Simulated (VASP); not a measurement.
# Na3Cd (Fm-3m) in VASP: single point with r2SCAN

Aim: the single point of Na3Cd with r2SCAN.

All numbers are computed with VASP 6.6.1; they aren't measurements. Logs are shortened: lines on timing, memory, paths and dates and some standing lists are left out, and cuts for length are marked.

## (1) The cell of the first run

The structure is cubic, space group Fm-3m (No. 225). The conventional cell has a = 7.752 Å, b = 7.752 Å, c = 7.752 Å, α = 90.00°, β = 90.00°, γ = 90.00°. Na (site symmetry -43m) has 10 Na at 3.36 to 3.88 Å and 4 Cd at 3.36 Å within 4.4 Å. Within 4.4 Å of Na (site symmetry m-3m) lie 8 Na at 3.36 Å and 6 Cd at 3.88 Å. Within 4.4 Å of Cd (site symmetry m-3m) lie 14 Na at 3.36 to 3.88 Å.

## (2) Single point, r2SCAN

Input file POSCAR:

```
Na3Cd
1.0
    0.0000000000      3.8762420000      3.8762420000
    3.8762420000      0.0000000000      3.8762420000
    3.8762420000      3.8762420000      0.0000000000
Na Cd
3 1
Direct
    0.2500000000      0.2500000000      0.2500000000
    0.7500000000      0.7500000000      0.7500000000
    0.5000000000      0.5000000000      0.5000000000
    0.0000000000      0.0000000000      0.0000000000
```

Input file INCAR.step1:

```
SYSTEM = Na3Cd
  PREC = Accurate
  ENCUT = 520
  ISMEAR = 0
  SIGMA = 0.1
  LREAL = .FALSE.
  LASPH = .TRUE.
  NELM = 100
  NBANDS = 24
  GGA = PE
  ALGO = Normal
  EDIFF = 1E-4
  LWAVE = .TRUE.
  LCHARG = .FALSE.
```

Input file INCAR.step2:

```
SYSTEM = Na3Cd
  PREC = Accurate
  ENCUT = 520
  EDIFF = 1E-7
  ISMEAR = 0
  SIGMA = 0.1
  LREAL = .FALSE.
  LASPH = .TRUE.
  NELM = 100
  ALGO = Normal
  ISIF = 2
  LWAVE = .FALSE.
  LCHARG = .FALSE.
  METAGGA = R2SCAN
  LMIXTAU = .TRUE.
  NBANDS = 24
  ISTART = 1
```

Input file KPOINTS:

```
Automatic mesh
0
G
  10 10 10
  0 0 0
```

Potentials or basis: VASP PAW PBE potentials, release 64 (Na_pv, Cd).

Started as:

```
cat potpaw_PBE.64/Na_pv/POTCAR potpaw_PBE.64/Cd/POTCAR > POTCAR
cp INCAR.step1 INCAR
mpirun -np 1 vasp_std > vasp.out
cp INCAR.step2 INCAR
mpirun -np 1 vasp_std > vasp.out
```

OUTCAR:

```text
SYSTEM = Na3Cd
   PREC = Accurate
   ENCUT = 520
   EDIFF = 1E-7
   ISMEAR = 0
   LREAL = .FALSE.
   LASPH = .TRUE.
   NELM = 100
   ISIF = 2
   METAGGA = R2SCAN
   ISTART = 1

 ion  position               nearest neighbor table
   1  0.250  0.250  0.250-
   2  0.750  0.750  0.750-
   3  0.500  0.500  0.500-
   4  0.000  0.000  0.000-

  LATTYP: Found a face centered cubic cell.
 ALAT       =     7.7524840000

  Lattice vectors:

 A1 = (   0.0000000000,   3.8762420000,   3.8762420000)
 A2 = (   3.8762420000,   0.0000000000,   3.8762420000)
 A3 = (   3.8762420000,   3.8762420000,   0.0000000000)

Analysis of symmetry for initial positions (statically):
=====================================================================
 Subroutine PRICEL returns:
 Original cell was already a primitive cell.

 Routine SETGRP: Setting up the symmetry group for a
 face centered cubic supercell.

 Subroutine GETGRP returns: Found 48 space group operations
 (whereof 48 operations were pure point group operations)
 out of a pool of 48 trial point group operations.

The static configuration has the point symmetry O_h .

Analysis of symmetry for dynamics (positions and initial velocities):
=====================================================================
 Subroutine PRICEL returns:
 Original cell was already a primitive cell.

 Routine SETGRP: Setting up the symmetry group for a
 face centered cubic supercell.

 Subroutine GETGRP returns: Found 48 space group operations
 (whereof 48 operations were pure point group operations)
 out of a pool of 48 trial point group operations.

The dynamic configuration has the point symmetry O_h .

 Subroutine INISYM returns: Found 48 space group operations
 (whereof 48 operations are pure point group operations),
 and found     1 'primitive' translations

----------------------------------------------------------------------------------------

                                     Primitive cell

  volume of cell :     116.4830

  direct lattice vectors                    reciprocal lattice vectors
     0.000000000  3.876242000  3.876242000    -0.128990914  0.128990914  0.128990914
     3.876242000  0.000000000  3.876242000     0.128990914 -0.128990914  0.128990914
     3.876242000  3.876242000  0.000000000     0.128990914  0.128990914 -0.128990914

  length of vectors
     5.481834007  5.481834007  5.481834007     0.223418817  0.223418817  0.223418817

  position of ions in fractional coordinates (direct lattice)
     0.250000000  0.250000000  0.250000000
     0.750000000  0.750000000  0.750000000
     0.500000000  0.500000000  0.500000000
     0.000000000  0.000000000  0.000000000

  ion indices of the primitive-cell ions
   primitive index   ion index
                 1           1
                 2           2
                 3           3
                 4           4

----------------------------------------------------------------------------------------

 KPOINTS: Automatic mesh

Automatic generation of k-mesh.
 Grid dimensions read from file:
 generate k-points for:   10   10   10

 Generating k-lattice:

  Cartesian coordinates                     Fractional coordinates (reciprocal lattice)
    -0.012899091  0.012899091  0.012899091     0.100000000  0.000000000  0.000000000
     0.012899091 -0.012899091  0.012899091     0.000000000  0.100000000  0.000000000
     0.012899091  0.012899091 -0.012899091     0.000000000  0.000000000  0.100000000

  Length of vectors
     0.022341882  0.022341882  0.022341882

  Shift w.r.t. Gamma in fractional coordinates (k-lattice)
     0.000000000  0.000000000  0.000000000

 Subroutine IBZKPT returns following result:
 ===========================================

 Found     47 irreducible k-points:

 Following reciprocal coordinates:
            Coordinates               Weight
  0.000000  0.000000  0.000000      1.000000
  0.100000  0.000000  0.000000      8.000000
  0.200000  0.000000  0.000000      8.000000
  0.300000  0.000000  0.000000      8.000000
  0.400000  0.000000  0.000000      8.000000
  0.500000  0.000000  0.000000      4.000000
[... 16 lines left out ...]
  0.300000  0.300000  0.000000      6.000000
  0.400000  0.300000  0.000000     24.000000
 [... further k-points ...]
   k-points           NKPTS =     47   k-points in BZ     NKDIM =     47   number of bands    NBANDS=     24
   number of dos      NEDOS =    301   number of ions     NIONS =      4
   total plane-waves  NPLWV =  74088
   dimension x,y,z NGX =    42 NGY =   42 NGZ =   42
   dimension x,y,z NGXF=    84 NGYF=   84 NGZF=   84
   ions per type =               3   1
   NGX,Y,Z   is equivalent  to a cutoff of  12.74, 12.74, 12.74 a.u.
   NGXF,Y,Z  is equivalent  to a cutoff of  25.47, 25.47, 25.47 a.u.
 SYSTEM =  Na3Cd
   PREC   = accura    normal or accurate (medium, high low for compatibility)
   ISTART =      1    job   : 0-new  1-cont  2-samecut
   ICHARG =      0    charge: 1-file 2-atom 10-const
   ISPIN  =      1    spin polarized calculation?
   LNONCOLLINEAR =      F non collinear calculations
   LSORBIT =      F    spin-orbit coupling
   LASPH  =      T    aspherical Exc in radial PAW
   ENCUT  =  520.0 eV  38.22 Ry    6.18 a.u.  10.19 10.19 10.19*2*pi/ulx,y,z
   NELM   =    100;   NELMIN=  2; NELMDL=  0     # of ELM steps
   EDIFF  = 0.1E-06   stopping-criterion for ELM
   LREAL  =      F    real-space projection
   EDIFFG = 0.1E-05   stopping-criterion for IOM
   NSW    =      0    number of steps for IOM
   IBRION =     -1    ionic relax: 0-MD 1-quasi-New 2-CG
   NFREE  =      0    steps in history (QN), initial steepest desc. (CG)
   ISIF   =      2    stress and relaxation
   ISYM   =      2    0-nonsym 1-usesym 2-fastsym
   POTIM  = 0.5000    time-step for ionic-motion
   TEBEG  =    0.0;   TEEND  =   0.0 temperature during run
   PSTRESS=    0.0 pullay stress
   NELECT =      33.0000    total number of electrons
   NUPDOWN=      -1.0000    fix difference up-down
   EMIN   =  10.00;   EMAX   =-10.00  energy-range for DOS
   EFERMI =   0.00;   METHOD = LEGACY
   ISMEAR =     0;   SIGMA  =   0.10  broadening in eV -4-tet -1-fermi 0-gaus
   EFERMI_NEDOS =   21; number of points for ismear=-14 and -15
   IALGO  =     38    algorithm
   IMIX   =      4    mixing-type and parameters
     AMIX     =   0.40;   BMIX     =  1.00
     AMIX_MAG =   1.60;   BMIX_MAG =  1.00
  volume/ion in A,a.u.               =      29.12       196.52
  Fermi-wavevector in a.u.,A,eV,Ry     =   1.075207  2.031846 15.729277  1.156069
  Thomas-Fermi vector in A             =   2.211057
   LORBIT       =      0    0 simple, 1 ext, 2 COOP (PROOUT), +10 PAW based schemes
   METAGGA = R2SCAN    functional components
   LHFCALC =     F    Hartree Fock is set to
   AEXX    =    0.0000 exact exchange contribution
   IVDW    =     0    specifies the selected vdW correction
   LEPSILON=     F    determine dielectric tensor
   LRPA    =     F    only Hartree local field effects (RPA)
 non-spin polarized calculation
 Gauss-broadening in eV      SIGMA  =   0.10
  energy-cutoff  :      520.00
  volume of cell :      116.48
 maximum number of plane-waves:      3170
 NGX is ok and might be reduce to    42
   NGX = 21   NGY = 21   NGZ = 21

 number of electron      33.0000033 magnetization

 Free energy of the ion-electron system (eV)
  ---------------------------------------------------
  ext. energy  EPLUGINS =         0.00000000
  ---------------------------------------------------
  free energy    TOTEN  =       -30.90114558 eV

  energy without entropy =      -30.89173951  energy(sigma->0) =      -30.89644254

 E-fermi :   0.9871     XC(G=0):  -8.2699

 val. band max:        0.9813180192   @ k =   0.5000   0.4000   0.1000
 cond. band min:       0.9923692926   @ k =  -0.4000   0.4000   0.1000
 fundamental gap:      0.0110512734
 Fermi energy:         0.9870612102

 k-point     1 :       0.0000    0.0000    0.0000
  band No.  band energies     occupation
      1     -25.0504      2.00000
      2     -25.0499      2.00000
      3     -25.0499      2.00000
      4     -24.6980      2.00000
      5     -24.6975      2.00000
      6     -24.6975      2.00000
[... 16 lines left out ...]
     23       6.7191      0.00000
     24       6.7191      0.00000

 k-point     2 :       0.1000    0.0000    0.0000
  band No.  band energies     occupation
      1     -25.0504      2.00000
      2     -25.0500      2.00000
      3     -25.0500      2.00000
      4     -24.6977      2.00000
      5     -24.6972      2.00000
      6     -24.6971      2.00000
[... 16 lines left out ...]
     23       5.9624      0.00000
     24       5.9627      0.00000

 k-point     3 :       0.2000    0.0000    0.0000
  band No.  band energies     occupation
      1     -25.0506      2.00000
      2     -25.0501      2.00000
      3     -25.0501      2.00000
      4     -24.6967      2.00000
      5     -24.6963      2.00000
      6     -24.6960      2.00000
[... 16 lines left out ...]
     23       5.7838      0.00000
     24       6.3794      0.00000

 k-point     4 :       0.3000    0.0000    0.0000
  band No.  band energies     occupation
      1     -25.0508      2.00000
      2     -25.0503      2.00000
      3     -25.0502      2.00000
      4     -24.6953      2.00000
      5     -24.6949      2.00000
      6     -24.6945      2.00000
[... 16 lines left out ...]
     23       6.5009      0.00000
     24       6.5012      0.00000

 k-point     5 :       0.4000    0.0000    0.0000
  band No.  band energies     occupation
      1     -25.0509      2.00000
      2     -25.0504      2.00000
      3     -25.0503      2.00000
      4     -24.6937      2.00000
      5     -24.6932      2.00000
      6     -24.6932      2.00000
[... 16 lines left out ...]
     23       7.4222      0.00000
     24       7.4225      0.00000

 k-point     6 :       0.5000    0.0000    0.0000
  band No.  band energies     occupation
      1     -25.0510      2.00000
      2     -25.0505      2.00000
      3     -25.0503      2.00000
      4     -24.6925      2.00000
      5     -24.6922      2.00000
      6     -24.6920      2.00000
[... 16 lines left out ...]
     23       8.1431      0.00000
     24       8.1434      0.00000
[... 379 lines left out ...]
 k-point    21 :      -0.3000    0.2000    0.0000
  band No.  band energies     occupation
      1     -25.0509      2.00000
      2     -25.0504      2.00000
      3     -25.0504      2.00000
      4     -24.6979      2.00000
      5     -24.6929      2.00000
      6     -24.6918      2.00000
[... 16 lines left out ...]
     23       6.9101      0.00000
     24       7.5925      0.00000

 k-point    22 :      -0.2000    0.2000    0.0000
  band No.  band energies     occupation
      1     -25.0508      2.00000
      2     -25.0504      2.00000
      3     -25.0502      2.00000
      4     -24.6978      2.00000
      5     -24.6935      2.00000
      6     -24.6924      2.00000
[... 16 lines left out ...]
     23       6.1230      0.00000
     24       7.6620      0.00000

 k-point    23 :       0.3000    0.3000    0.0000
  band No.  band energies     occupation
      1     -25.0511      2.00000
      2     -25.0508      2.00000
      3     -25.0497      2.00000
      4     -24.6974      2.00000
      5     -24.6971      2.00000
      6     -24.6957      2.00000
[... 16 lines left out ...]
     23       7.6067      0.00000
     24       7.6102      0.00000

 k-point    24 :       0.4000    0.3000    0.0000
  band No.  band energies     occupation
      1     -25.0513      2.00000
      2     -25.0509      2.00000
      3     -25.0497      2.00000
      4     -24.6978      2.00000
      5     -24.6970      2.00000
      6     -24.6967      2.00000
[... 16 lines left out ...]
     23       8.3732      0.00000
     24       8.5851      0.00000

 [... further k-points ...]

------------------------ aborting loop because EDIFF is reached ----------------------------------------

  FORCE on cell =-STRESS in cart. coord.  units (eV):
  Direction    XX          YY          ZZ          XY          YZ          ZX
  --------------------------------------------------------------------------------------
  -------------------------------------------------------------------------------------
  Total        0.0718280      0.0718280      0.0718280      0.0000000      0.0000000     -0.0000000
  in kB        0.9879653      0.9879653      0.9879653      0.0000000      0.0000000     -0.0000000
  external PRESSURE =       0.9879653 kB  Pullay stress =       0.0000000 kB

 VOLUME and BASIS-vectors are now :
 -----------------------------------------------------------------------------
  energy-cutoff  :      520.00
  volume of cell :      116.48
      direct lattice vectors                 reciprocal lattice vectors
     0.000000000  3.876242000  3.876242000    -0.128990914  0.128990914  0.128990914
     3.876242000  0.000000000  3.876242000     0.128990914 -0.128990914  0.128990914
     3.876242000  3.876242000  0.000000000     0.128990914  0.128990914 -0.128990914

 POSITION                                       TOTAL-FORCE (eV/Angst)
 -----------------------------------------------------------------------------------
      1.93812      1.93812      1.93812        -0.000000      0.000000     -0.000000
      5.81436      5.81436      5.81436         0.000000      0.000000      0.000000
      3.87624      3.87624      3.87624        -0.000000     -0.000000      0.000000
      0.00000      0.00000      0.00000        -0.000000     -0.000000      0.000000
 -----------------------------------------------------------------------------------
    total drift:                               -0.000000     -0.000000      0.000000

  FREE ENERGIE OF THE ION-ELECTRON SYSTEM (eV)
  ---------------------------------------------------
  free  energy   TOTEN  =       -30.9011455830 eV

  energy  without entropy=      -30.8917395050  energy(sigma->0) =      -30.89644254
```

It took 7.7 min on 1 thread of Intel Xeon Platinum 8488C (Sapphire Rapids), shared host; peak memory 0.35 GiB.

What came out:

| Quantity | Value |
| --- | --- |
| Free energy | -30.9011 eV |
| Pressure | 0.1 GPa |
| Band gap on the k mesh | zero (an odd number of electrons rules out a gap without spin polarisation) |

Caveat: the PAW data sets were made with another functional, which shifts forces and pressure a little.
